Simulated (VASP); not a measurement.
# Zn16Se16F (a cell with a defect) in VASP: notebook

Runs on Zn16Se16F (a cell with a defect). Level: PBE. Tasks: single point.

Program: VASP 6.6.1. These are calculated values, not measurements. Logs are shortened: lines on timing, memory, paths and dates and some standing lists are left out, and cuts for length are marked.

**1. The cell of the first run**

The cell holds a defect, 33 atoms: a = 9.812 Å, b = 9.812 Å, c = 9.812 Å, α = 109.47°, β = 109.47°, γ = 109.47°.

**2. Single point, PBE**

The input, INCAR:

```
SYSTEM = Zn16Se16F
PREC     = Accurate       ! precision mode
ENCUT    = 520            ! plane-wave cutoff, eV
EDIFF    = 1E-6           ! SCF threshold, eV
ISMEAR   = -1             ! smearing method
SIGMA    = 0.01           ! smearing width, eV
LREAL    = Auto         
LASPH    = .True.         ! aspherical terms in the spheres
NELM     = 100            ! most SCF steps
ALGO     = Normal         ! electronic algorithm
ISIF     = 2              ! what is computed and relaxed
LWAVE    = .False.        ! write WAVECAR
LCHARG   = .False.        ! write CHGCAR
GGA      = PE             ! functional
NBANDS   = 170            ! bands
NELECT   = 296.0
```

The input, KPOINTS:

```
Automatic mesh
0
Gamma
  1 1 1
  0.25 0.25 0.25
```

The input, POSCAR:

```
Zn16Se16F
1.0
   -5.6648850000      5.6648850000     -5.6648850000
    5.6648850000      5.6648850000      5.6648850000
    5.6648850000     -5.6648850000     -5.6648850000
Zn Se F
16 16 1
Direct
   -0.0250241620     -0.0042586037      0.0077474653
   -0.0108614738      0.2451581100      0.7468134834
   -0.0070644859      0.4967911970      0.4981500066
   -0.0052137863      0.7601707713      0.2569108640
    0.2426384649     -0.0005942751      0.7526632050
    0.2683334260      0.2728896527      0.5252068665
    0.2414174339      0.4988236301      0.2521232999
    0.2156401233      0.7465396915     -0.0010623340
    0.4949292881     -0.0019549382      0.4997128803
    0.4912168561      0.2459512417      0.2473202016
    0.4891854821      0.5072928224      0.0041199424
    0.5093122808      0.7629501746      0.7750834306
    0.7419532788     -0.0113469205      0.2313155519
    0.7420142686      0.2564183562      0.0007214621
    0.7420189465      0.5046013291      0.7501549458
    0.7420444546      0.7472240831      0.4891135478
    0.0279320763      0.0245101180      0.2865895777
   -0.0098773408      0.2513294621     -0.0000235662
   -0.0162573468      0.4923114944      0.7442502363
   -0.0052542108      0.7482124527      0.5012091155
    0.2325749773      0.0013452171      0.0004893303
    0.2451415166      0.2516593011      0.7580769071
    0.2516220541      0.5109130194      0.5100623402
    0.2388691915      0.7485698297      0.2550128555
    0.4939461260      0.0032294566      0.7518797822
    0.5002889732      0.2505855812      0.5025365917
    0.4893133753      0.4955028213      0.2485378785
    0.4560175538      0.7384939853      0.0007642697
    0.7420300677     -0.0025721617      0.4909879018
    0.7420536339      0.2482618800      0.2479867641
    0.7420061484      0.5106035692      0.0036915136
    0.7421091514      0.7425413755      0.7295156918
    0.7419328018     -0.1030226562      0.0093061907
```

Potentials or basis: VASP PAW PBE potentials, release 64 (Zn, Se, F).

Started as:

```bash
cat potpaw_PBE.64/Zn/POTCAR potpaw_PBE.64/Se/POTCAR potpaw_PBE.64/F/POTCAR > POTCAR
mpirun -np 1 vasp_std > vasp.out
```

OUTCAR:

```text
SYSTEM = Zn16Se16F
   PREC = Accurate
   ENCUT = 520
   EDIFF = 1E-6
   ISMEAR = -1
   LREAL = Auto
   LASPH = .True.
   NELM = 100
   ISIF = 2
   GGA = PE
   NELECT = 296.0

 ion  position               nearest neighbor table
   1  0.975  0.996  0.008-  33 2.17  18 2.49  17 2.50  32 2.53  21 2.54
   2  0.989  0.245  0.747-  19 2.45  22 2.46  29 2.46  18 2.46
   3  0.993  0.497  0.498-  20 2.45  30 2.45  23 2.46  19 2.46
   4  0.995  0.760  0.257-  17 2.41  20 2.44  24 2.44  31 2.47
   5  0.243  0.999  0.753-  22 2.45  20 2.45  25 2.46  21 2.46
   6  0.268  0.273  0.525-  17 2.38  26 2.43  22 2.44  23 2.44
   7  0.241  0.499  0.252-  24 2.45  27 2.46  18 2.46  23 2.46
   8  0.216  0.747  0.999-  28 2.38  19 2.43  24 2.44  21 2.44
   9  0.495  0.998  0.500-  26 2.45  24 2.46  29 2.46  25 2.46
  10  0.491  0.246  0.247-  27 2.45  30 2.45  21 2.46  26 2.46
  11  0.489  0.507  0.004-  28 2.41  27 2.44  22 2.44  31 2.47
  12  0.509  0.763  0.775-  33 2.17  25 2.49  28 2.51  32 2.53  23 2.54
  13  0.742  0.989  0.231-  33 2.06  30 2.50  29 2.52  28 2.55  17 2.55
  14  0.742  0.256  0.001-  25 2.45  30 2.45  18 2.45  31 2.48
  15  0.742  0.505  0.750-  32 2.41  26 2.43  19 2.43  31 2.47
  16  0.742  0.747  0.489-  32 2.37  20 2.44  27 2.44  29 2.45
  17  0.028  0.025  0.287-   6 2.38   4 2.41   1 2.50  13 2.55
  18  0.990  0.251  1.000-  14 2.45   7 2.46   2 2.46   1 2.49
  19  0.984  0.492  0.744-   8 2.43  15 2.43   2 2.45   3 2.46
[... 11 lines left out ...]
  31  0.742  0.511  0.004-  15 2.47   4 2.47  11 2.47  14 2.48
  32  0.742  0.743  0.730-  16 2.37  15 2.41   1 2.53  12 2.53
  33  0.742  0.897  0.009-  13 2.06  12 2.17   1 2.17

  LATTYP: Found a body centered cubic cell.
 ALAT       =    11.3297700000

  Lattice vectors:

 A1 = (  -5.6648850000,   5.6648850000,  -5.6648850000)
 A2 = (   5.6648850000,   5.6648850000,   5.6648850000)
 A3 = (   5.6648850000,  -5.6648850000,  -5.6648850000)

Analysis of symmetry for initial positions (statically):
=====================================================================
 Subroutine PRICEL returns:
 Original cell was already a primitive cell.

 Routine SETGRP: Setting up the symmetry group for a
 body centered cubic supercell.

 Subroutine GETGRP returns: Found  1 space group operations
 (whereof  1 operations were pure point group operations)
 out of a pool of 48 trial point group operations.

The static configuration has the point symmetry C_1 .

Analysis of symmetry for dynamics (positions and initial velocities):
=====================================================================
 Subroutine PRICEL returns:
 Original cell was already a primitive cell.

 Routine SETGRP: Setting up the symmetry group for a
 body centered cubic supercell.

 Subroutine GETGRP returns: Found  1 space group operations
 (whereof  1 operations were pure point group operations)
 out of a pool of 48 trial point group operations.

The dynamic configuration has the point symmetry C_1 .

 Subroutine INISYM returns: Found  1 space group operations
 (whereof  1 operations are pure point group operations),
 and found     1 'primitive' translations

----------------------------------------------------------------------------------------

                                     Primitive cell

  volume of cell :     727.1655

  direct lattice vectors                    reciprocal lattice vectors
    -5.664885000  5.664885000 -5.664885000     0.000000000  0.088263045 -0.088263045
     5.664885000  5.664885000  5.664885000     0.088263045  0.088263045  0.000000000
     5.664885000 -5.664885000 -5.664885000     0.088263045  0.000000000 -0.088263045

  length of vectors
     9.811868639  9.811868639  9.811868639     0.124822795  0.124822795  0.124822795

  position of ions in fractional coordinates (direct lattice)
     0.974975838  0.995741396  0.007747465
     0.989138526  0.245158110  0.746813483
     0.992935514  0.496791197  0.498150007
     0.994786214  0.760170771  0.256910864
     0.242638465  0.999405725  0.752663205
     0.268333426  0.272889653  0.525206866
[... 25 lines left out ...]
     0.742109151  0.742541375  0.729515692
     0.741932802  0.896977344  0.009306191

  ion indices of the primitive-cell ions
   primitive index   ion index
                 1           1
                 2           2
                 3           3
                 4           4
                 5           5
                 6           6
[... 25 lines left out ...]
                32          32
                33          33

----------------------------------------------------------------------------------------

 KPOINTS: Automatic mesh

Automatic generation of k-mesh.
 Grid dimensions read from file:
 generate k-points for:    1    1    1

 Generating k-lattice:

  Cartesian coordinates                     Fractional coordinates (reciprocal lattice)
     0.000000000  0.088263045 -0.088263045     1.000000000  0.000000000  0.000000000
     0.088263045  0.088263045  0.000000000     0.000000000  1.000000000  0.000000000
     0.088263045  0.000000000 -0.088263045     0.000000000  0.000000000  1.000000000

  Length of vectors
     0.124822795  0.124822795  0.124822795

  Shift w.r.t. Gamma in fractional coordinates (k-lattice)
     0.250000000  0.250000000  0.250000000

 Subroutine IBZKPT returns following result:
 ===========================================

 Found      1 irreducible k-points:

 Following reciprocal coordinates:
            Coordinates               Weight
  0.250000  0.250000  0.250000      2.000000
   k-points           NKPTS =      1   k-points in BZ     NKDIM =      1   number of bands    NBANDS=    170
   number of dos      NEDOS =    301   number of ions     NIONS =     33
   total plane-waves  NPLWV = 512000
   dimension x,y,z NGX =    80 NGY =   80 NGZ =   80
   dimension x,y,z NGXF=   160 NGYF=  160 NGZF=  160
   ions per type =              16  16   1
   NGX,Y,Z   is equivalent  to a cutoff of  13.55, 13.55, 13.55 a.u.
   NGXF,Y,Z  is equivalent  to a cutoff of  27.11, 27.11, 27.11 a.u.
 SYSTEM =  Zn16Se16F
   PREC   = accura    normal or accurate (medium, high low for compatibility)
   ISTART =      0    job   : 0-new  1-cont  2-samecut
   ICHARG =      2    charge: 1-file 2-atom 10-const
   ISPIN  =      1    spin polarized calculation?
   LNONCOLLINEAR =      F non collinear calculations
   LSORBIT =      F    spin-orbit coupling
   LASPH  =      T    aspherical Exc in radial PAW
   ENCUT  =  520.0 eV  38.22 Ry    6.18 a.u.  18.24 18.24 18.24*2*pi/ulx,y,z
   NELM   =    100;   NELMIN=  2; NELMDL= -5     # of ELM steps
   EDIFF  = 0.1E-05   stopping-criterion for ELM
   LREAL  =      T    real-space projection
   EDIFFG = 0.1E-04   stopping-criterion for IOM
   NSW    =      0    number of steps for IOM
   IBRION =     -1    ionic relax: 0-MD 1-quasi-New 2-CG
   NFREE  =      0    steps in history (QN), initial steepest desc. (CG)
   ISIF   =      2    stress and relaxation
   ISYM   =      2    0-nonsym 1-usesym 2-fastsym
   POTIM  = 0.5000    time-step for ionic-motion
   TEBEG  =    0.0;   TEEND  =   0.0 temperature during run
   PSTRESS=    0.0 pullay stress
   NELECT =     296.0000    total number of electrons
   NUPDOWN=      -1.0000    fix difference up-down
   EMIN   =  10.00;   EMAX   =-10.00  energy-range for DOS
   EFERMI =   0.00;   METHOD = LEGACY
   ISMEAR =    -1;   SIGMA  =   0.01  broadening in eV -4-tet -1-fermi 0-gaus
   EFERMI_NEDOS =   21; number of points for ismear=-14 and -15
   IALGO  =     38    algorithm
   IMIX   =      4    mixing-type and parameters
     AMIX     =   0.40;   BMIX     =  1.00
     AMIX_MAG =   1.60;   BMIX_MAG =  1.00
  volume/ion in A,a.u.               =      22.04       148.70
  Fermi-wavevector in a.u.,A,eV,Ry     =   1.213280  2.292766 20.028428  1.472048
  Thomas-Fermi vector in A             =   2.348737
   LORBIT       =      0    0 simple, 1 ext, 2 COOP (PROOUT), +10 PAW based schemes
   GGA     = PE    functional components
   LHFCALC =     F    Hartree Fock is set to
   AEXX    =    0.0000 exact exchange contribution
   IVDW    =     0    specifies the selected vdW correction
   LEPSILON=     F    determine dielectric tensor
   LRPA    =     F    only Hartree local field effects (RPA)
 non-spin polarized calculation
  energy-cutoff  :      520.00
  volume of cell :      727.17
 maximum number of plane-waves:     19608
 NGX is ok and might be reduce to    72
   NGX = 37   NGY = 37   NGZ = 37

 number of electron     296.0000008 magnetization

 Free energy of the ion-electron system (eV)
  ---------------------------------------------------
  ext. energy  EPLUGINS =         0.00000000
  ---------------------------------------------------
  free energy    TOTEN  =       -96.07408117 eV

  energy without entropy =      -96.07408117  energy(sigma->0) =      -96.07408117

 E-fermi :   1.9060     XC(G=0):  -9.4210

 val. band max:        1.5657425618   @ k =   0.2500   0.2500   0.2500
 cond. band min:       4.3986919229   @ k =   0.2500   0.2500   0.2500
 fundamental gap:      2.8329493611
 Fermi energy:         1.9060164245

 k-point     1 :       0.2500    0.2500    0.2500
  band No.  band energies     occupation
      1     -20.8536      2.00000
      2     -11.2398      2.00000
      3     -11.2218      2.00000
      4     -11.2153      2.00000
      5     -11.0517      2.00000
      6     -10.7055      2.00000
[... 152 lines left out ...]
    159       5.4443      0.00000
    160       5.4523      0.00000
 [bands above 160 left out]

------------------------ aborting loop because EDIFF is reached ----------------------------------------

  FORCE on cell =-STRESS in cart. coord.  units (eV):
  Direction    XX          YY          ZZ          XY          YZ          ZX
  --------------------------------------------------------------------------------------
  -------------------------------------------------------------------------------------
  Total       23.9612778     23.8360405     23.8267693     -1.6274578     -2.0266832     -1.5908191
  in kB       52.7943287     52.5183910     52.4979636     -3.5858080     -4.4654287     -3.5050813
  external PRESSURE =      52.6035611 kB  Pullay stress =       0.0000000 kB

 VOLUME and BASIS-vectors are now :
 -----------------------------------------------------------------------------
  energy-cutoff  :      520.00
  volume of cell :      727.17
      direct lattice vectors                 reciprocal lattice vectors
    -5.664885000  5.664885000 -5.664885000     0.000000000  0.088263045 -0.088263045
     5.664885000  5.664885000  5.664885000     0.088263045  0.088263045  0.000000000
     5.664885000 -5.664885000 -5.664885000     0.088263045  0.000000000 -0.088263045

 POSITION                                       TOTAL-FORCE (eV/Angst)
 -----------------------------------------------------------------------------------
      0.16152     11.12000      0.07375         0.000749     -0.052755      0.041297
      0.01605      2.76154     -8.44518         0.005337     -0.017020     -0.025127
      0.01136      5.61717     -5.63256        -0.000245     -0.015413     -0.028344
      0.12630      8.48626     -2.78444        -0.018284     -0.006123     -0.081617
      8.55075      2.77229      0.02325        -0.008069     -0.025597     -0.027878
      3.00105      0.09073     -2.94943         0.000190     -0.026488      0.012291
[... 25 lines left out ...]
      4.13507      4.27775     -4.13017        -0.108077      0.023156      0.015117
      0.93103      9.23152      0.82559         0.237647      0.452046      0.445269
 -----------------------------------------------------------------------------------
    total drift:                               -0.006303      0.015154     -0.029926

  FREE ENERGIE OF THE ION-ELECTRON SYSTEM (eV)
  ---------------------------------------------------
  free  energy   TOTEN  =       -96.0740811732 eV

  energy  without entropy=      -96.0740811732  energy(sigma->0) =      -96.07408117
```

It took 6.4 min on 1 thread of Intel Xeon Platinum 8488C (Sapphire Rapids), shared host; peak memory 1 GiB.

What came out:

* Free energy: -96.0741 eV
* Largest force: 0.678 eV/Å

Forces on the atoms (eV/Å):
```
Zn   0.001 -0.053  0.041
Zn   0.005 -0.017 -0.025
Zn   0.000 -0.015 -0.028
Zn  -0.018 -0.006 -0.082
Zn  -0.008 -0.026 -0.028
Zn   0.000 -0.026  0.012
Zn  -0.008 -0.029 -0.023
Zn   0.001  0.012 -0.024
Zn   0.005 -0.026 -0.015
Zn   0.000 -0.030 -0.014
Zn  -0.018 -0.083 -0.006
Zn  -0.003  0.038 -0.047
Zn   0.082 -0.004 -0.003
Zn   0.042  0.023  0.025
Zn  -0.047 -0.002  0.000
Zn  -0.047  0.030  0.032
Se  -0.028 -0.072 -0.025
Se  -0.004 -0.014 -0.019
Se  -0.022 -0.008 -0.028
Se  -0.021 -0.006 -0.028
Se   0.000 -0.045 -0.007
Se  -0.014 -0.029 -0.014
Se  -0.011 -0.007 -0.042
Se  -0.011 -0.015 -0.027
Se  -0.001 -0.016 -0.024
Se  -0.011 -0.029 -0.011
Se  -0.021 -0.031  0.000
Se  -0.023 -0.017 -0.076
Se   0.003 -0.014 -0.014
Se   0.029  0.011  0.008
Se   0.020  0.030  0.030
Se  -0.108  0.023  0.015
F    0.238  0.452  0.445
```

Caveat: the k points lie up to 0.78 Å⁻¹ apart; the cell carries a net charge on a neutralising background, which shifts energy and pressure; the cell is charged against a uniform background, so pressure and absolute levels hang on convention.

**3. Single point, PBE**

The input, INCAR:

```
ALGO = Normal ; EDIFF = 1E-6
ENCUT = 520 ; GGA = PE
ISIF = 2 ; ISMEAR = -1
LASPH = T ; LCHARG = F
LREAL = Auto ; LWAVE = F
NBANDS = 170 ; NELECT = 296.0
NELM = 100 ; PREC = Accurate
SIGMA = 0.01
```

KPOINTS is that of step 2.

The input, POSCAR:

```
Zn16Se16F
1.0
   -5.6648850000      5.6648850000     -5.6648850000
    5.6648850000      5.6648850000      5.6648850000
    5.6648850000     -5.6648850000     -5.6648850000
Zn Se F
16 16 1
Direct
   -0.0054923445      0.0065024268      0.0108611207
   -0.0074246874      0.2477057345      0.7474366205
   -0.0111793090      0.4963840396      0.4958218922
   -0.0254472068      0.7573032815      0.2463784349
    0.2410763855      0.0016781453      0.7494668471
    0.2680134725      0.2747774227      0.5235786781
    0.2423038597      0.5022526494      0.2500811579
    0.2152958974      0.7484809489     -0.0027735779
    0.4908745720     -0.0031401344      0.4965974596
    0.4945848857      0.2492779642      0.2487166995
    0.5089805000      0.5246070309      0.0136222536
    0.4888495530      0.7536811427      0.7580108864
    0.7416235281     -0.0191149511      0.2393144786
    0.7417064071      0.2386189658     -0.0021152239
    0.7416816935      0.4997116446      0.7552849705
    0.7416803695      0.7502788671      0.5071477179
    0.0276175068      0.0361990579      0.2752028505
   -0.0055725756      0.2507765824     -0.0011220881
   -0.0166024553      0.4938114366      0.7429693630
   -0.0102384250      0.7495333091      0.5019820349
    0.2385503854      0.0045639055     -0.0007734491
    0.2512768573      0.2596194804      0.7615820974
    0.2448258879      0.5076538182      0.5023425895
    0.2321949166      0.7500541494      0.2520185317
    0.4889687964     -0.0019285475      0.7461553059
    0.4999608995      0.2520941731      0.5012596902
    0.4936217593      0.5014591647      0.2539142454
    0.4556711213      0.7503047282     -0.0107948352
    0.7417102024     -0.0024848695      0.4989025373
    0.7416928146      0.2405484842      0.2481024769
    0.7417491264      0.4790097239     -0.0067979315
    0.7416816935      0.7532620698      0.7613246341
    0.7416152314     -0.2411296081      0.1474104947
```

Potentials or basis: VASP PAW PBE potentials, release 64 (Zn, Se, F).

Started as:

```bash
cat potpaw_PBE.64/Zn/POTCAR potpaw_PBE.64/Se/POTCAR potpaw_PBE.64/F/POTCAR > POTCAR
mpirun -np 1 vasp_std > vasp.out
```

Wall time 14 min (1 thread of Oxide Virtual Turin-like, shared host); peak memory 0.98 GiB.

It converged, with:

```
Free energy   : -96.0725 eV
Largest force : 0.676 eV/Å
```

Forces in eV/Å, atoms in the order of the input:
```
Zn  -0.018  0.081  0.006
Zn   0.000  0.028  0.016
Zn   0.006  0.025  0.017
Zn   0.000 -0.039  0.052
Zn  -0.008  0.023  0.029
Zn   0.000 -0.011  0.026
Zn  -0.008  0.028  0.026
Zn   0.001  0.025 -0.011
Zn   0.000  0.015  0.030
Zn   0.004  0.016  0.026
Zn  -0.003  0.048 -0.037
Zn  -0.018  0.006  0.082
Zn   0.082  0.003  0.003
Zn  -0.046 -0.032 -0.030
Zn  -0.047  0.000  0.002
Zn   0.042 -0.024 -0.023
Se  -0.025  0.021  0.069
Se  -0.017  0.025  0.004
Se  -0.021  0.029  0.009
Se   0.000  0.015  0.010
Se  -0.008  0.029  0.016
Se  -0.011  0.042  0.006
Se  -0.014  0.016  0.029
Se  -0.002  0.008  0.045
Se  -0.025  0.001  0.029
Se  -0.012  0.010  0.032
Se  -0.002  0.021  0.015
Se  -0.026  0.074  0.019
Se   0.025 -0.009 -0.009
Se   0.006  0.015  0.013
Se  -0.110 -0.016 -0.024
Se   0.018 -0.024 -0.029
F    0.237 -0.447 -0.449
```

Levels at points of the mesh, in eV from the Fermi level:
| k point | band 144 | band 145 | band 146 | band 147 | band 148 | band 149 | band 150 | band 151 | band 152 | band 153 |
| --- | --- | --- | --- | --- | --- | --- | --- | --- | --- | --- |
| (0.25, 0.25, 0.25) | -0.63 | -0.61 | -0.61 | -0.33 | -0.33 | 2.50 | 2.55 | 2.57 | 2.67 | 3.41 |

Caveat: the k points lie up to 0.78 Å⁻¹ apart; the cell carries a net charge on a neutralising background, which shifts energy and pressure; the cell is charged against a uniform background, so pressure and absolute levels hang on convention.
